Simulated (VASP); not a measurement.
# CsNiCl3 (P6_3/mmc) in VASP: single point with r2SCAN

Aim: the single point of CsNiCl3 with r2SCAN.

All numbers are computed with VASP 6.6.1; they aren't measurements. Logs are shortened: lines on timing, memory, paths and dates and some standing lists are left out, and cuts for length are marked.

### 1 The cell of the first run

Symmetry: P6_3/mmc, No. 194, hexagonal system. Conventional cell: a = 7.119 Å, b = 7.119 Å, c = 5.909 Å, α = 90.00°, β = 90.00°, γ = 120.00°. Within 4.7 Å of Cs (site symmetry -6m2) lie 12 Cl at 3.56 to 3.69 Å and 6 Ni at 4.37 Å. Within 3.2 Å of Ni (site symmetry -3m) lie 6 Cl at 2.41 Å and 2 Ni at 2.95 Å. Within 3.3 Å of Cl (site symmetry mm2) lie 2 Ni at 2.41 Å and 2 Cl at 3.30 Å.

### 2 Single point, r2SCAN

Contents of POSCAR:

```
CsNiCl3
1.0
    7.1185000000      0.0000000000      0.0000000000
   -3.5592500000      6.1648018400      0.0000000000
    0.0000000000      0.0000000000      5.9085000000
Cs Ni Cl
2 2 6
Direct
    0.3333333300      0.6666666700      0.7500000000
    0.6666666700      0.3333333300      0.2500000000
    0.0000000000      0.0000000000      0.0000000000
    0.0000000000      0.0000000000      0.5000000000
    0.1543200000      0.3086400000      0.2500000000
    0.8456800000      0.1543200000      0.7500000000
    0.6913600000      0.8456800000      0.2500000000
    0.8456800000      0.6913600000      0.7500000000
    0.1543200000      0.8456800000      0.2500000000
    0.3086400000      0.1543200000      0.7500000000
```

Contents of INCAR.step1:

```
PREC = Accurate ; ENCUT = 520
ISMEAR = -1 ; SIGMA = 0.05
LREAL = False ; LASPH = True
NELM = 80 ; NBANDS = 51
GGA = PE ; ALGO = Normal
EDIFF = 1E-4 ; LWAVE = True
LCHARG = False
```

Contents of INCAR.step2:

```
PREC = Accurate ; ENCUT = 520
EDIFF = 1E-6 ; ISMEAR = -1
SIGMA = 0.05 ; LREAL = False
LASPH = True ; NELM = 80
ALGO = Normal ; ISIF = 2
LWAVE = False ; LCHARG = False
METAGGA = R2SCAN ; LMIXTAU = True
NBANDS = 51 ; ISTART = 1
```

Contents of KPOINTS:

```
regular mesh
0
Gamma
  5 5 5
```

Potentials or basis: VASP PAW PBE potentials, release 64 (Cs_sv, Ni, Cl).

Launch:

```bash
$ cat potpaw_PBE.64/Cs_sv/POTCAR potpaw_PBE.64/Ni/POTCAR potpaw_PBE.64/Cl/POTCAR > POTCAR
$ cp INCAR.step1 INCAR
$ mpirun -np 1 vasp_std > vasp.out
$ cp INCAR.step2 INCAR
$ mpirun -np 1 vasp_std > vasp.out
```

OUTCAR:

```text
PREC = Accurate
   ENCUT = 520
   EDIFF = 1E-6
   ISMEAR = -1
   LREAL = False
   LASPH = True
   NELM = 80
   ISIF = 2
   METAGGA = R2SCAN
   ISTART = 1

 ion  position               nearest neighbor table
   1  0.333  0.667  0.750-
   2  0.667  0.333  0.250-
   3  0.000  0.000  0.000-   6 2.41   7 2.41   9 2.41  10 2.41   5 2.41   8 2.41   4 2.95   4 2.95

   4  0.000  0.000  0.500-   6 2.41   7 2.41   9 2.41  10 2.41   5 2.41   8 2.41   3 2.95   3 2.95

   5  0.154  0.309  0.250-   3 2.41   4 2.41
   6  0.846  0.154  0.750-   3 2.41   4 2.41
   7  0.691  0.846  0.250-   3 2.41   4 2.41
   8  0.846  0.691  0.750-   3 2.41   4 2.41
   9  0.154  0.846  0.250-   3 2.41   4 2.41
  10  0.309  0.154  0.750-   3 2.41   4 2.41

  LATTYP: Found a hexagonal cell.
 ALAT       =     7.1185000000
 C/A-ratio  =     0.8300203695

  Lattice vectors:

 A1 = (   7.1185000000,   0.0000000000,   0.0000000000)
 A2 = (  -3.5592500000,   6.1648018400,   0.0000000000)
 A3 = (   0.0000000000,   0.0000000000,   5.9085000000)

Analysis of symmetry for initial positions (statically):
=====================================================================
 Subroutine PRICEL returns:
 Original cell was already a primitive cell.

 Routine SETGRP: Setting up the symmetry group for a
 hexagonal supercell.

 Subroutine GETGRP returns: Found 24 space group operations
 (whereof 12 operations were pure point group operations)
 out of a pool of 24 trial point group operations.

The static configuration has the point symmetry D_3d.
 The point group associated with its full space group is D_6h.

Analysis of symmetry for dynamics (positions and initial velocities):
=====================================================================
 Subroutine PRICEL returns:
 Original cell was already a primitive cell.

 Routine SETGRP: Setting up the symmetry group for a
 hexagonal supercell.

 Subroutine GETGRP returns: Found 24 space group operations
 (whereof 12 operations were pure point group operations)
 out of a pool of 24 trial point group operations.

The dynamic configuration has the point symmetry D_3d.
 The point group associated with its full space group is D_6h.

 Subroutine INISYM returns: Found 24 space group operations
 (whereof 12 operations are pure point group operations),
 and found     1 'primitive' translations

----------------------------------------------------------------------------------------

                                     Primitive cell

  volume of cell :     259.2895

  direct lattice vectors                    reciprocal lattice vectors
     7.118500000  0.000000000  0.000000000     0.140479034  0.081105608  0.000000000
    -3.559250000  6.164801840  0.000000000     0.000000000  0.162211216  0.000000000
     0.000000000  0.000000000  5.908500000     0.000000000  0.000000000  0.169247694

  length of vectors
     7.118500000  7.118500003  5.908500000     0.162211216  0.162211216  0.169247694

  position of ions in fractional coordinates (direct lattice)
     0.333333330  0.666666670  0.750000000
     0.666666670  0.333333330  0.250000000
     0.000000000  0.000000000  0.000000000
     0.000000000  0.000000000  0.500000000
     0.154320000  0.308640000  0.250000000
     0.845680000  0.154320000  0.750000000
     0.691360000  0.845680000  0.250000000
     0.845680000  0.691360000  0.750000000
     0.154320000  0.845680000  0.250000000
     0.308640000  0.154320000  0.750000000

  ion indices of the primitive-cell ions
   primitive index   ion index
                 1           1
                 2           2
                 3           3
                 4           4
                 5           5
                 6           6
                 7           7
                 8           8
                 9           9
                10          10

----------------------------------------------------------------------------------------

 KPOINTS: regular mesh

Automatic generation of k-mesh.
 Grid dimensions read from file:
 generate k-points for:    5    5    5

 Generating k-lattice:

  Cartesian coordinates                     Fractional coordinates (reciprocal lattice)
     0.028095807  0.016221122  0.000000000     0.200000000 -0.000000000  0.000000000
     0.000000000  0.032442243  0.000000000     0.000000000  0.200000000  0.000000000
     0.000000000  0.000000000  0.033849539     0.000000000  0.000000000  0.200000000

  Length of vectors
     0.032442243  0.032442243  0.033849539

  Shift w.r.t. Gamma in fractional coordinates (k-lattice)
     0.000000000  0.000000000  0.000000000

 Subroutine IBZKPT returns following result:
 ===========================================

 Found     15 irreducible k-points:

 Following reciprocal coordinates:
            Coordinates               Weight
  0.000000  0.000000  0.000000      1.000000
  0.200000 -0.000000  0.000000      6.000000
  0.400000 -0.000000  0.000000      6.000000
  0.200000  0.200000  0.000000      6.000000
  0.400000  0.200000  0.000000      6.000000
  0.000000  0.000000  0.200000      2.000000
  0.200000 -0.000000  0.200000     12.000000
  0.400000 -0.000000  0.200000     12.000000
  0.200000  0.200000  0.200000     12.000000
  0.400000  0.200000  0.200000     12.000000
  0.000000  0.000000  0.400000      2.000000
  0.200000 -0.000000  0.400000     12.000000
  0.400000 -0.000000  0.400000     12.000000
  0.200000  0.200000  0.400000     12.000000
  0.400000  0.200000  0.400000     12.000000
   k-points           NKPTS =     15   k-points in BZ     NKDIM =     15   number of bands    NBANDS=     51
   number of dos      NEDOS =    301   number of ions     NIONS =     10
   total plane-waves  NPLWV = 139968
   dimension x,y,z NGX =    54 NGY =   54 NGZ =   48
   dimension x,y,z NGXF=   108 NGYF=  108 NGZF=   96
   ions per type =               2   2   6
   NGX,Y,Z   is equivalent  to a cutoff of  12.61, 12.61, 13.51 a.u.
   NGXF,Y,Z  is equivalent  to a cutoff of  25.22, 25.22, 27.01 a.u.
 SYSTEM =  unknown system
   PREC   = accura    normal or accurate (medium, high low for compatibility)
   ISTART =      1    job   : 0-new  1-cont  2-samecut
   ICHARG =      0    charge: 1-file 2-atom 10-const
   ISPIN  =      1    spin polarized calculation?
   LNONCOLLINEAR =      F non collinear calculations
   LSORBIT =      F    spin-orbit coupling
   LASPH  =      T    aspherical Exc in radial PAW
   ENCUT  =  520.0 eV  38.22 Ry    6.18 a.u.  13.24 13.24 10.99*2*pi/ulx,y,z
   NELM   =     80;   NELMIN=  2; NELMDL=  0     # of ELM steps
   EDIFF  = 0.1E-05   stopping-criterion for ELM
   LREAL  =      F    real-space projection
   EDIFFG = 0.1E-04   stopping-criterion for IOM
   NSW    =      0    number of steps for IOM
   IBRION =     -1    ionic relax: 0-MD 1-quasi-New 2-CG
   NFREE  =      0    steps in history (QN), initial steepest desc. (CG)
   ISIF   =      2    stress and relaxation
   ISYM   =      2    0-nonsym 1-usesym 2-fastsym
   POTIM  = 0.5000    time-step for ionic-motion
   TEBEG  =    0.0;   TEEND  =   0.0 temperature during run
   PSTRESS=    0.0 pullay stress
   NELECT =      80.0000    total number of electrons
   NUPDOWN=      -1.0000    fix difference up-down
   EMIN   =  10.00;   EMAX   =-10.00  energy-range for DOS
   EFERMI =   0.00;   METHOD = LEGACY
   ISMEAR =    -1;   SIGMA  =   0.05  broadening in eV -4-tet -1-fermi 0-gaus
   EFERMI_NEDOS =   21; number of points for ismear=-14 and -15
   IALGO  =     38    algorithm
   IMIX   =      4    mixing-type and parameters
     AMIX     =   0.40;   BMIX     =  1.00
     AMIX_MAG =   1.60;   BMIX_MAG =  1.00
  volume/ion in A,a.u.               =      25.93       174.98
  Fermi-wavevector in a.u.,A,eV,Ry     =   1.106224  2.090461 16.649889  1.223732
  Thomas-Fermi vector in A             =   2.242722
   LORBIT       =      0    0 simple, 1 ext, 2 COOP (PROOUT), +10 PAW based schemes
   METAGGA = R2SCAN    functional components
   LHFCALC =     F    Hartree Fock is set to
   AEXX    =    0.0000 exact exchange contribution
   IVDW    =     0    specifies the selected vdW correction
   LEPSILON=     F    determine dielectric tensor
   LRPA    =     F    only Hartree local field effects (RPA)
 non-spin polarized calculation
  energy-cutoff  :      520.00
  volume of cell :      259.29
 maximum number of plane-waves:      7011
 NGX is ok and might be reduce to    54
   NGX = 27   NGY = 27   NGZ = 21

 number of electron      80.0000012 magnetization

 Free energy of the ion-electron system (eV)
  ---------------------------------------------------
  ext. energy  EPLUGINS =         0.00000000
  ---------------------------------------------------
  free energy    TOTEN  =      -123.46047831 eV

  energy without entropy =     -123.33742970  energy(sigma->0) =     -123.39895401

 E-fermi :   2.1831     XC(G=0):  -9.2696

 val. band max:        2.1785511814   @ k =   0.4000  -0.0000   0.4000
 cond. band min:       2.1854167242   @ k =   0.4000   0.2000   0.4000
 fundamental gap:      0.0068655428
 Fermi energy:         2.1830797594

 k-point     1 :       0.0000    0.0000    0.0000
  band No.  band energies     occupation
      1     -19.1320      2.00000
      2     -19.0990      2.00000
      3     -14.2157      2.00000
      4     -13.5705      2.00000
      5     -13.5037      2.00000
      6     -13.5037      2.00000
[... 43 lines left out ...]
     50       8.2612      0.00000
     51       8.7465      0.00000

 k-point     2 :       0.2000   -0.0000    0.0000
  band No.  band energies     occupation
      1     -19.1284      2.00000
      2     -19.1010      2.00000
      3     -14.2100      2.00000
      4     -13.5570      2.00000
      5     -13.5231      2.00000
      6     -13.5085      2.00000
[... 694 lines left out ...]
 k-point    15 :       0.4000    0.2000    0.4000
  band No.  band energies     occupation
      1     -19.1115      2.00000
      2     -19.1094      2.00000
      3     -13.9738      2.00000
      4     -13.7606      2.00000
      5     -13.5077      2.00000
      6     -13.4845      2.00000
[... 43 lines left out ...]
     50       9.2143      0.00000
     51       9.5138      0.00000

------------------------ aborting loop because EDIFF is reached ----------------------------------------

  FORCE on cell =-STRESS in cart. coord.  units (eV):
  Direction    XX          YY          ZZ          XY          YZ          ZX
  --------------------------------------------------------------------------------------
  -------------------------------------------------------------------------------------
  Total       -0.6777974     -0.6777974     -2.9727681      0.0000000      0.0000000      0.0000000
  in kB       -4.1881831     -4.1881831    -18.3690529      0.0000000      0.0000000      0.0000000
  external PRESSURE =      -8.9151397 kB  Pullay stress =       0.0000000 kB

 VOLUME and BASIS-vectors are now :
 -----------------------------------------------------------------------------
  energy-cutoff  :      520.00
  volume of cell :      259.29
      direct lattice vectors                 reciprocal lattice vectors
     7.118500000  0.000000000  0.000000000     0.140479034  0.081105608  0.000000000
    -3.559250000  6.164801840  0.000000000     0.000000000  0.162211216  0.000000000
     0.000000000  0.000000000  5.908500000     0.000000000  0.000000000  0.169247694

 POSITION                                       TOTAL-FORCE (eV/Angst)
 -----------------------------------------------------------------------------------
     -0.00000      4.10987      4.43138        -0.000000     -0.000000      0.000000
      3.55925      2.05493      1.47713        -0.000000     -0.000000      0.000000
      0.00000      0.00000      0.00000        -0.000000     -0.000000      0.000000
      0.00000      0.00000      2.95425        -0.000000     -0.000000      0.000000
      0.00000      1.90270      1.47713        -0.000000     -0.210867      0.000000
      5.47071      0.95135      4.43138         0.182617     -0.105434      0.000000
      1.91146      5.21345      1.47713         0.182617      0.105434      0.000000
      3.55925      4.26210      4.43138        -0.000000      0.210867      0.000000
     -1.91146      5.21345      1.47713        -0.182617      0.105434      0.000000
      1.64779      0.95135      4.43138        -0.182617     -0.105434     -0.000000
 -----------------------------------------------------------------------------------
    total drift:                               -0.000044      0.000025      0.000000

  FREE ENERGIE OF THE ION-ELECTRON SYSTEM (eV)
  ---------------------------------------------------
  free  energy   TOTEN  =      -123.4604783110 eV

  energy  without entropy=     -123.3374297018  energy(sigma->0) =     -123.39895401
```

Wall time 11 min (1 thread of Intel Xeon Platinum 8488C (Sapphire Rapids), shared host); peak memory 0.47 GiB.

What came out:

```yaml
Free_energy: -123.4605 eV
Pressure: -0.9 GPa
Largest_force: 0.211 eV/Å
Band_gap_on_the_k_mesh: zero (filled and empty bands touch)
```

Forces in eV/Å, atoms in the order of the input:
```
Cs   0.000  0.000  0.000
Cs   0.000  0.000  0.000
Ni   0.000  0.000  0.000
Ni   0.000  0.000  0.000
Cl   0.000 -0.211  0.000
Cl   0.183 -0.105  0.000
Cl   0.183  0.105  0.000
Cl   0.000  0.211  0.000
Cl  -0.183  0.105  0.000
Cl  -0.183 -0.105  0.000
```

Stress tensor (GPa, compression positive):
```
-0.42  0.00  0.00
 0.00 -0.42  0.00
 0.00  0.00 -1.84
```

Caveat: the PAW data sets were made with another functional, which shifts forces and pressure a little; spin-orbit coupling is left out, which moves the levels of the heavy elements; the run has no spin polarisation; semilocal functionals often make such compounds metallic where correlation or magnetic order opens a gap, which also shifts bond lengths.
